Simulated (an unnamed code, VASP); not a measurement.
# Al36Ga12HN48 (H transfer from N to N): VASP beside the unnamed code

Aim: how closely do two programs agree when they are given the same cell, functional and k mesh? Of the first pair: The cell is taken from a series of runs on this material, whose earlier steps may have relaxed, scaled, displaced or heated it; both programs get it as it stands.

Program: the unnamed code. Level of theory: plane waves, with VASP 6.6.1 beside it; r2SCAN and PBEsol. Results are calculated unless marked as measured.

## (1) The starting structure

The cell holds 97 atoms: 36 Al, 12 Ga, 48 N and 1 H. Cell: a = 10.087 Å, b = 9.390 Å, c = 10.836 Å, α = 90.0°, β = 90.0°, γ = 90.0°. It derives from Al3GaN4 (Al3GaN4 (Pm)). Nearest the centre at fractional (0.437, 0.500, 0.502): H97 at 1.09 Å, N86 at 1.61 Å, Al26 at 1.75 Å, N59 at 1.76 Å, Al10 at 2.17 Å, Al30 at 2.45 Å, Al36 at 2.45 Å, N64 at 2.66 Å. The cell carries charge +1.

## (2) the unnamed code: single point, r2SCAN

The unnamed code runs on its default PAW (the set named soft_2) files.

A single point takes one fixed geometry, so differences don't come from the geometry; what else differs is listed under the comparison.

input.yaml reads:

```yaml
crystal:
  lattice:
    - [10.08692303, 0.0, 0.00025291]
    - [0.0, 9.39015873, 0.0]
    - [-0.00644803, 0.0, 10.83602103]
  atoms:
    - { symbol: Al, position: [0.25103503, 0.16604699, 0.08287598] }
    - { symbol: Al, position: [0.0012668, 0.16450067, 0.418402] }
    - { symbol: Al, position: [0.00139892, 7.81e-05, 0.16573855] }
    - { symbol: Ga, position: [0.2511094, 4.785e-05, 0.33257352] }
    - { symbol: "N", position: [0.05725831, 9.588e-05, 0.33284374] }
    - { symbol: "N", position: [0.06235982, 0.16624727, 0.08332277] }
    - { symbol: "N", position: [0.31213318, 0.16817531, 0.4194046] }
    - { symbol: "N", position: [0.31230472, 5.081e-05, 0.16299873] }
    - { symbol: Al, position: [0.25090143, 0.16670545, 0.58373788] }
    - { symbol: Al, position: [0.00155536, 0.16626269, 0.91724139] }
    - { symbol: Al, position: [0.00122142, 8.463e-05, 0.66618437] }
    - { symbol: Ga, position: [0.2504195, 4.204e-05, 0.83260829] }
    - { symbol: "N", position: [0.05656046, 9.606e-05, 0.83287618] }
    - { symbol: "N", position: [0.06234745, 0.1664017, 0.58360399] }
    - { symbol: "N", position: [0.31335674, 0.16653943, 0.91970471] }
    - { symbol: "N", position: [0.31247198, 5.034e-05, 0.66257451] }
    - { symbol: Al, position: [0.25071249, 0.5000371, 0.08347609] }
    - { symbol: Al, position: [-0.00678139, 0.50010461, 0.41736478] }
    - { symbol: Al, position: [0.00124699, 0.33300567, 0.16299459] }
    - { symbol: Ga, position: [0.24197776, 0.32832112, 0.33004474] }
    - { symbol: "N", position: [0.04809072, 0.3333748, 0.33280928] }
    - { symbol: "N", position: [0.06211555, 0.50007799, 0.08307438] }
    - { symbol: "N", position: [0.28683464, 0.50008821, 0.41903337] }
    - { symbol: "N", position: [0.31122339, 0.33316737, 0.16397449] }
    - { symbol: Al, position: [0.24339135, 0.50004063, 0.58812312] }
    - { symbol: Al, position: [0.00124749, 0.50010148, 0.916823] }
    - { symbol: Al, position: [0.00140332, 0.33096083, 0.66742579] }
    - { symbol: Ga, position: [0.25077561, 0.33323956, 0.83384015] }
    - { symbol: "N", position: [0.05694439, 0.33326499, 0.83361479] }
    - { symbol: "N", position: [0.05436952, 0.50007876, 0.58337037] }
    - { symbol: "N", position: [0.31339803, 0.50010718, 0.92041116] }
    - { symbol: "N", position: [0.31132779, 0.33463113, 0.66265507] }
    - { symbol: Al, position: [0.25104052, 0.83403708, 0.08287186] }
    - { symbol: Al, position: [0.00127986, 0.83568758, 0.418403] }
    - { symbol: Al, position: [0.00127186, 0.66715529, 0.16300048] }
    - { symbol: Ga, position: [0.24203645, 0.67177963, 0.3300271] }
    - { symbol: "N", position: [0.04813899, 0.66680943, 0.33280762] }
    - { symbol: "N", position: [0.06236281, 0.83391241, 0.0833217] }
    - { symbol: "N", position: [0.31214626, 0.83204821, 0.41941404] }
    - { symbol: "N", position: [0.31123722, 0.66692966, 0.16395031] }
    - { symbol: Al, position: [0.25090007, 0.83336935, 0.5837436] }
    - { symbol: Al, position: [0.00155528, 0.83393969, 0.91724133] }
    - { symbol: Al, position: [0.00139532, 0.66919415, 0.66742606] }
    - { symbol: Ga, position: [0.25077343, 0.66686073, 0.83384211] }
    - { symbol: "N", position: [0.05694161, 0.66692803, 0.83361205] }
    - { symbol: "N", position: [0.06234268, 0.83375044, 0.58361822] }
    - { symbol: "N", position: [0.31336061, 0.83368952, 0.91970983] }
    - { symbol: "N", position: [0.31132625, 0.66546546, 0.66265755] }
    - { symbol: Al, position: [0.74996096, 0.16505546, 0.08185643] }
    - { symbol: Al, position: [0.50015271, 0.16752471, 0.41767939] }
    - { symbol: Al, position: [0.50076853, 8.302e-05, 0.16565868] }
    - { symbol: Ga, position: [0.74837691, 5.269e-05, 0.33291046] }
    - { symbol: "N", position: [0.55483729, 9.536e-05, 0.33361571] }
    - { symbol: "N", position: [0.56137454, 0.16696503, 0.08371211] }
    - { symbol: "N", position: [0.81409424, 0.16369157, 0.42171532] }
    - { symbol: "N", position: [0.81191823, 4.335e-05, 0.16376127] }
    - { symbol: Al, position: [0.74974706, 0.16594459, 0.58467689] }
    - { symbol: Al, position: [0.50086802, 0.16651759, 0.91721537] }
    - { symbol: Al, position: [0.5009627, 7.831e-05, 0.6659393] }
    - { symbol: Ga, position: [0.75016631, 4.315e-05, 0.83250563] }
    - { symbol: "N", position: [0.55635526, 9.526e-05, 0.83295974] }
    - { symbol: "N", position: [0.56109173, 0.16731537, 0.58336205] }
    - { symbol: "N", position: [0.81361934, 0.16581518, 0.9198052] }
    - { symbol: "N", position: [0.81217357, 5.611e-05, 0.66303265] }
    - { symbol: Al, position: [0.74961588, 0.50003748, 0.08198965] }
    - { symbol: Al, position: [0.58464744, 0.50012959, 0.41751486] }
    - { symbol: Al, position: [0.5004424, 0.33363909, 0.16599164] }
    - { symbol: Ga, position: [0.75793353, 0.32113703, 0.32631271] }
    - { symbol: "N", position: [0.56105449, 0.33143602, 0.33210861] }
    - { symbol: "N", position: [0.56112953, 0.50007982, 0.08403295] }
    - { symbol: "N", position: [0.79501095, 0.50013096, 0.42017268] }
    - { symbol: "N", position: [0.81307022, 0.33276324, 0.15907493] }
    - { symbol: Al, position: [0.7580646, 0.500039, 0.59560316] }
    - { symbol: Al, position: [0.50087649, 0.50010006, 0.91734806] }
    - { symbol: Al, position: [0.5005062, 0.33356809, 0.6658318] }
    - { symbol: Ga, position: [0.74951839, 0.33213875, 0.83490613] }
    - { symbol: "N", position: [0.55579327, 0.33336227, 0.83309162] }
    - { symbol: "N", position: [0.5678178, 0.50007198, 0.58736469] }
    - { symbol: "N", position: [0.81308344, 0.50010644, 0.91938308] }
    - { symbol: "N", position: [0.81364183, 0.3301823, 0.66554576] }
    - { symbol: Al, position: [0.74997045, 0.8350195, 0.0818546] }
    - { symbol: Al, position: [0.50015852, 0.83267379, 0.41768294] }
    - { symbol: Al, position: [0.50044144, 0.66652937, 0.16597904] }
    - { symbol: Ga, position: [0.75794246, 0.67900526, 0.32627755] }
    - { symbol: "N", position: [0.56105601, 0.66878445, 0.33207876] }
    - { symbol: "N", position: [0.56138122, 0.83319981, 0.0837115] }
    - { symbol: "N", position: [0.81410129, 0.83651221, 0.42172605] }
    - { symbol: "N", position: [0.81310289, 0.66732438, 0.15906913] }
    - { symbol: Al, position: [0.74975321, 0.83413422, 0.5846794] }
    - { symbol: Al, position: [0.50087016, 0.83368295, 0.91721799] }
    - { symbol: Al, position: [0.50050835, 0.66658919, 0.6658324] }
    - { symbol: Ga, position: [0.74951653, 0.66796077, 0.83491072] }
    - { symbol: "N", position: [0.55579416, 0.66682741, 0.83309783] }
    - { symbol: "N", position: [0.56110432, 0.83284258, 0.58336803] }
    - { symbol: "N", position: [0.81362137, 0.83439798, 0.91980675] }
    - { symbol: "N", position: [0.81362392, 0.6699046, 0.6655483] }
    - { symbol: H, position: [0.38779459, 0.49983799, 0.41232694] }
total_charge: 1
basis:
  ecutwfc: 500
  xc_grid: 2
hamiltonian:
  xc: r2scan
kpoints:
  mp_grid: { grid: [1, 1, 1], shift: [0.25, 0.25, 0.25] }
scf:
  occupations: { method: fixed }
  max_iter: 120
output:
  forces: true
  eigenvalues: true
checkpoint:
  write: "../qp1.end.r2scan.run"
  compress: false
  write_wavefunctions: false
  write_every: 100000
```

Started as:

```
> dft run input.yaml --threads 32 --pin off --max-ram 84787MiB --backend cuda --events-out ev --progress --plain --runs-dir out --max-vram 78GiB
```

Numbers of over 12 decimals in the logs are rounded to 6 here.

Log:

```text
Engine: dft, aarch64-unknown-linux-gnu
Pseudopotentials: kind: paw
Pseudopotential: Al, paw, valence charge 3, recommended cutoff 500 eV (meta_gga), Al.paw
Pseudopotential: Ga, paw, valence charge 13, recommended cutoff 500 eV (meta_gga), Ga.paw
Pseudopotential: N, paw, valence charge 5, recommended cutoff 500 eV (meta_gga), N.paw
Pseudopotential: H, paw, valence charge 1, recommended cutoff 500 eV (meta_gga), H.paw
Functional definition: r2SCAN
  parameter k0 = 0.174
  parameter k1 = 0.065
  parameter a1 = 4.9479
  exchange = r2scan_x(k0 = k0, k1 = k1, a1 = a1)
  correlation = r2scan_c
[...]
Crystal: 97 atoms, lattice volume = 1026.364 Å³
Basis set: ecut = 500 eV, 25977 PW (Γ), exchange–correlation on 150×144×160 points (8 copies of the dense FFT grid, shifted against one another)
Bands: 349, of which v1, the nominal top of the filled ones, is band 252 counted from 1 (251 counted from 0)
Symmetry: 1 space group operations
Space group: P1 (ITA 1), of the structure as read, at distance tolerance 1.0e-4 Å
k-points: 1
Non-local potential: Al, projectors of the file, l = 0: 2, l = 1: 2, l = 2: 1
Non-local potential: Ga, projectors of the file, l = 0: 2, l = 1: 2, l = 2: 3, l = 3: 1
Non-local potential: N, projectors of the file, l = 0: 2, l = 1: 2, l = 2: 1
Non-local potential: H, projectors of the file, l = 0: 2, l = 1: 1
PAW form: soft (Blöchl's): semilocal exchange-correlation on the pseudo side does not see the compensation charge
PAW frozen core: Al, regenerated for the run's functional (the file was generated under x = pbe(κ = 0.804, μ = 0.219515), c = pbe(β = 0.066725))
PAW frozen core: Ga, regenerated for the run's functional (the file was generated under x = pbe(κ = 0.804, μ = 0.219515), c = pbe(β = 0.066725))
PAW frozen core: N, regenerated for the run's functional (the file was generated under x = pbe(κ = 0.804, μ = 0.219515), c = pbe(β = 0.066725))
PAW one-centre angular grid: Al, 302 points (default); XC on 160 Gauss nodes
PAW one-centre angular grid: Ga, 590 points (default); XC on 160 Gauss nodes
PAW one-centre angular grid: N, 302 points (default); XC on 160 Gauss nodes
PAW one-centre angular grid: H, 302 points (default); XC on 160 Gauss nodes
Initial density: superposition of atomic densities (neutral atoms scaled as one to the charged cell's electrons: chi_scale 0, normalization atom), corrected by the library's trained network
Initial wavefunctions: pseudopotential atomic-orbital guess
[...]
Functional: x = r2scan, c = r2scan; τ floored in thin density (d = 2e-4 eV/Å³)
SCF iter   1: F=—  HF=-83563.242341 eV  |F-HF|=—  |Δ(HF+E_count)|=         —  Δρ=1.24e-2  dr2=1.27e0  dr2_τ=6.83e0  ethr=1.77e-3  ⟨swp⟩=5.0  Hψ=1261  notcnv=0  defer=92
preconditioner: auto → Resta (q_TF=auto, 2.423 Å⁻¹)  ε∞=3.6  [insulator: Δε(μ)=4.938 eV  Ē_g=15.994 eV  n_scr=252 (ndim 8)  ℏωp=26.0 eV  f_vac=0.000  ε∞_Penn≈3.6]
SCF iter   2: F=—  HF=-83565.818812 eV  |F-HF|=—  |Δ(HF+E_count)|=    2.58e0  Δρ=5.78e-3  dr2=2.99e-1  dr2_τ=6.35e-3  ethr=2.52e-4  ⟨swp⟩=3.0  Hψ=660  notcnv=0  defer=95
SCF iter   3: F=—  HF=-83565.750535 eV  |F-HF|=—  |Δ(HF+E_count)|=   6.83e-2  Δρ=2.93e-3  dr2=5.46e-2  dr2_τ=3.23e-3  ethr=5.92e-5  ⟨swp⟩=2.0  Hψ=497  notcnv=0  defer=38
automatic band count: iteration 3 solves 292 bands in place of 349: the levels show a gap, and the empty bands left out lie too high to hold charge; the band table lists the bands solved (type scf.n_extra_bands for more)
SCF iter   4: F=—  HF=-83565.734584 eV  |F-HF|=—  |Δ(HF+E_count)|=   1.60e-2  Δρ=6.06e-4  dr2=3.05e-3  dr2_τ=5.70e-4  ethr=1.08e-5  ⟨swp⟩=3.0  Hψ=507  notcnv=0  defer=38
SCF iter   5: F=—  HF=-83565.734715 eV  |F-HF|=—  |Δ(HF+E_count)|=   1.31e-4  Δρ=2.17e-4  dr2=3.90e-4  dr2_τ=2.87e-5  ethr=6.05e-7  ⟨swp⟩=2.0  Hψ=503  notcnv=0  defer=38
SCF iter   6: F=—  HF=-83565.734791 eV  |F-HF|=—  |Δ(HF+E_count)|=   7.69e-5  Δρ=7.99e-5  dr2=6.53e-5  dr2_τ=1.22e-5  ethr=7.73e-8  ⟨swp⟩=2.0  Hψ=510  notcnv=0  defer=38
SCF iter   7: F=—  HF=-83565.735354 eV  |F-HF|=—  |Δ(HF+E_count)|=   5.63e-4  Δρ=1.81e-5  dr2=2.78e-6  dr2_τ=2.84e-7  ethr=1.30e-8  ⟨swp⟩=2.0  Hψ=541  notcnv=0  defer=35
[...]
SCF 1 converged in 10 iterations: F = -83565.735356 eV  dr2 = 3.30e-9
[...]
SCF converged after 10 iterations
[...]
atom  61  N     -0.05595090    -0.00030199     0.00029122
  atom  62  N      0.01937905    -0.00032628    -0.00379264
  atom  63  N      0.02967772    -0.00075948     0.07200254
  atom  64  N      0.00902406    -0.00037544    -0.05510689
  atom  65  Al     0.02437006     0.00053428    -0.02987837
  atom  66  Al    -0.02097089    -0.00105070     0.00174837
  atom  67  Al    -0.01703875     0.00330694     0.00855142
  atom  68  Ga    -0.00987769    -0.00354121     0.00715165
  atom  69  N      0.01869774     0.03240264     0.02222136
  atom  70  N      0.02071666    -0.00010210    -0.00206999
  atom  71  N     -0.00024325    -0.00010764     0.04634333
  atom  72  N      0.01761716    -0.00494222    -0.02129463
  atom  73  Al    -0.03884183     0.00067626    -0.01995601
  atom  74  Al    -0.03583525    -0.00043130    -0.00685590
  atom  75  Al    -0.01816446     0.00334816     0.00162632
  atom  76  Ga     0.02153804    -0.00404457     0.00805371
  atom  77  N     -0.05283296    -0.00161498     0.00432842
  atom  78  N      0.06128561     0.00034480    -0.04326200
  atom  79  N      0.03097265    -0.00151138     0.06760075
  atom  80  N      0.01825145     0.04240418    -0.06901823
  atom  81  Al     0.02370562    -0.00538438    -0.02588511
  atom  82  Al    -0.03277569    -0.00585634    -0.00217401
  atom  83  Al    -0.01669714    -0.00382009     0.00786967
  atom  84  Ga    -0.00986552     0.00470702     0.00910572
[...]
atom  90  Al    -0.03446219    -0.00095921    -0.00723251
  atom  91  Al    -0.01794639    -0.00350531     0.00207481
  atom  92  Ga     0.02138821     0.00720760     0.00829686
  atom  93  N     -0.05274609     0.00155007     0.00401514
  atom  94  N      0.01893527    -0.00061289    -0.00446958
  atom  95  N      0.02960428    -0.00315857     0.07191479
  atom  96  N      0.01898923    -0.04183477    -0.06894111
  atom  97  H     -0.57063143     0.00205839     0.04618943
  max |Σ_I F_I| component: 2.21e-2 eV/Å
--- Band table (eV) ---
  k-point 0: bands = ["-9.0152", "-8.4862", "-8.2006", "-8.0925", "-7.9829", "-7.8207", "-7.7919", "-7.7112", "-7.6411", "-7.6046", "-7.5317", "-7.4749", "-7.3992", "-7.3915", "-7.3559", "-7.2929", "-7.2714", "-7.2456", "-7.2216", "-7.1951", "-7.1780", "-7.1635", "-7.1017", "-7.0932", "-7.0711", "-7.0012", "-6.9898", "-6.9812", "-6.9606", "-6.9285", "-6.8768", "-6.8425", "-6.8351", "-6.8019", "-6.7374", "-6.6867", "- [...]
```

It took 1.9 s on 1 × NVIDIA GB200 (shared by up to 2 runs) with 32 threads of Arm Neoverse V2, shared host; peak memory 1.4 GiB.

In the SCF lines HF is the Harris–Foulkes energy and dr2 the Hartree energy of the density residual, in eV; the loop may stop once dr2 is under the threshold and the program's other checks hold. Hψ counts applications of the Hamiltonian.

## (3) VASP: single point, r2SCAN

The same cell, functional and mesh now go to VASP, with its own data sets.

Lines of VASP's logs that name or quote its potential files are left out.

INCAR reads:

```
SYSTEM = Al36Ga12HN48
PREC = Accurate
ENCUT = 580
EDIFF = 1E-06
NELM = 120
ISMEAR = 0
SIGMA = 0.01
LREAL = Auto
ALGO = Normal
METAGGA = R2SCAN
LASPH = .TRUE.
NELECT = 504
NBANDS = 320
LORBIT = 11
LWAVE = .FALSE.
LCHARG = .FALSE.
ISIF = 2
ISYM = 0
GGA_COMPAT = .FALSE.
EFERMI = MIDGAP
LMIXTAU = .TRUE.
NCORE = 2
```

POSCAR reads:

```
Al36Ga12HN48
1.0
   10.0869230277      0.0000000000      0.0002529055
    0.0000000000      9.3901587298      0.0000000000
   -0.0064480299      0.0000000000     10.8360210313
Al Ga N H
36 12 48 1
Direct
    0.2510350305      0.1660469936      0.0828759800
    0.0012668050      0.1645006699      0.4184020005
[... 1 atom line left out ...]
    0.2509014286      0.1667054529      0.5837378846
[... 2 atom lines left out ...]
    0.2507124860      0.5000370981      0.0834760943
    0.9932186103      0.5001046054      0.4173647839
[... 1 atom line left out ...]
    0.2433913509      0.5000406251      0.5881231178
[... 5 atom lines left out ...]
    0.2509000750      0.8333693465      0.5837436045
[... 3 atom lines left out ...]
    0.5001527091      0.1675247064      0.4176793916
[... 1 atom line left out ...]
    0.7497470647      0.1659445911      0.5846768887
[... 3 atom lines left out ...]
    0.5846474365      0.5001295851      0.4175148615
    0.5004423986      0.3336390916      0.1659916401
    0.7580645953      0.5000389951      0.5956031594
    0.5008764884      0.5001000614      0.9173480600
    0.5005061972      0.3335680918      0.6658318038
[... 1 atom line left out ...]
    0.5001585215      0.8326737945      0.4176829432
    0.5004414435      0.6665293743      0.1659790389
    0.7497532081      0.8341342244      0.5846794025
[... 1 atom line left out ...]
    0.5005083522      0.6665891898      0.6658323984
[... 2 atom lines left out ...]
    0.2419777594      0.3283211206      0.3300447419
    0.2507756069      0.3332395576      0.8338401525
    0.2420364481      0.6717796264      0.3300270985
    0.2507734263      0.6668607280      0.8338421091
[... 2 atom lines left out ...]
    0.7579335326      0.3211370251      0.3263127135
[... 1 atom line left out ...]
    0.7579424621      0.6790052572      0.3262775503
[... 3 atom lines left out ...]
    0.3121331785      0.1681753121      0.4194046010
[... 5 atom lines left out ...]
    0.0480907178      0.3333747963      0.3328092835
[... 1 atom line left out ...]
    0.2868346426      0.5000882116      0.4190333736
    0.3112233859      0.3331673728      0.1639744906
[... 1 atom line left out ...]
    0.0543695199      0.5000787585      0.5833703676
    0.3133980291      0.5001071782      0.9204111625
    0.3113277901      0.3346311327      0.6626550667
    0.0481389938      0.6668094295      0.3328076226
[... 1 atom line left out ...]
    0.3121462634      0.8320482137      0.4194140408
    0.3112372218      0.6669296551      0.1639503107
[... 3 atom lines left out ...]
    0.3113262485      0.6654654573      0.6626575503
[... 5 atom lines left out ...]
    0.5610917299      0.1673153685      0.5833620486
[... 2 atom lines left out ...]
    0.5610544925      0.3314360153      0.3321086082
    0.5611295280      0.5000798207      0.0840329538
    0.7950109550      0.5001309570      0.4201726788
[... 1 atom line left out ...]
    0.5557932705      0.3333622672      0.8330916162
    0.5678177958      0.5000719775      0.5873646920
[... 1 atom line left out ...]
    0.8136418345      0.3301822988      0.6655457552
    0.5610560095      0.6687844494      0.3320787558
[... 3 atom lines left out ...]
    0.5557941612      0.6668274070      0.8330978273
    0.5611043190      0.8328425837      0.5833680302
[... 1 atom line left out ...]
    0.8136239165      0.6699045968      0.6655483012
    0.3877945873      0.4998379874      0.4123269384
```

KPOINTS reads:

```
Points of the shifted mesh
1
Reciprocal
 0.2500000000  0.2500000000  0.2500000000 1
```

The projector-augmented-wave data sets are Al, Ga_d, N and H (PBE family, release 64).

Started as:

```
> mpirun -np 8 vasp_std
```

Log:

```text
[banner, memory and clock lines left out]
running    8 mpi-ranks, on    1 nodes
[...]
|                                                                             |
|               ----> ADVICE to this user running VASP <----                  |
|                                                                             |
|     You enforced a specific xc type in the INCAR file but a different       |
|     [... a line on the potential file left out ...]
|     I HOPE YOU KNOW WHAT YOU ARE DOING!                                     |
|                                                                             |

 LDA part: xc-table for (None), standard interpolation
 POSCAR, INCAR and KPOINTS ok, starting setup
[...]
entering main loop
       N       E                     dE             d eps       ncg     rms          rms(c)
DAV:   1     0.759336360754E+04    0.75934E+04   -0.20219E+05   640   0.222E+03
DAV:   2     0.124567518511E+04   -0.63477E+04   -0.59187E+04   640   0.652E+02
DAV:   3    -0.906591132960E+03   -0.21523E+04   -0.19925E+04   904   0.272E+02
DAV:   4    -0.116557304483E+04   -0.25898E+03   -0.25566E+03   896   0.101E+02
DAV:   5    -0.117914361691E+04   -0.13571E+02   -0.13479E+02   960   0.267E+01BRMIX: very serious problems
 the old and the new charge density differ
 old charge density:   505.00000 new  504.00001
    0.587E+01
DAV:   6    -0.100951377644E+04    0.16963E+03   -0.34805E+02  1088   0.567E+01    0.242E+01
DAV:   7    -0.967698651487E+03    0.41815E+02   -0.45383E+01   736   0.160E+01    0.146E+01
DAV:   8    -0.100602959635E+04   -0.38331E+02   -0.16288E+01   752   0.218E+01    0.576E+00
DAV:   9    -0.958468491506E+03    0.47561E+02   -0.10475E+01   696   0.124E+01    0.225E+00
[...]
DAV:  62    -0.964321193398E+03    0.11769E-04   -0.35074E-05  1072   0.802E-02    0.127E-01
DAV:  63    -0.964321200832E+03   -0.74335E-05   -0.68125E-06   576   0.132E-02    0.118E-01
DAV:  64    -0.964321200898E+03   -0.66619E-07   -0.40526E-06   504   0.128E-02
   1 F= -.96432120E+03 E0= -.96432120E+03  d E =0.000000E+00
```

OUTCAR, selected parts (step 3):

```text
  FREE ENERGIE OF THE ION-ELECTRON SYSTEM (eV)
  ---------------------------------------------------
  free  energy   TOTEN  =      -964.3212008982 eV

  energy  without entropy=     -964.3212008982  energy(sigma->0) =     -964.32120090
```

The run ends at a pressure of -1.58 GPa, with forces up to 0.48 eV/Å.

(Continued in part 2 of 3.)

[Lines on the potential files, build, host, timing and source positions are cut from VASP's logs without a mark.]

[Logs are printed without paths, hosts, clocks, repeated set-up lines and the standing remarks that a program may print on its own settings, such as how far it seeks lower states.]

[Hosts, paths, dates, database ids (printed as entryN), source tags and the programs' standing remarks are cut or masked in the printed files.]

[VASP runs that did not converge can be left out without a line of their own.]
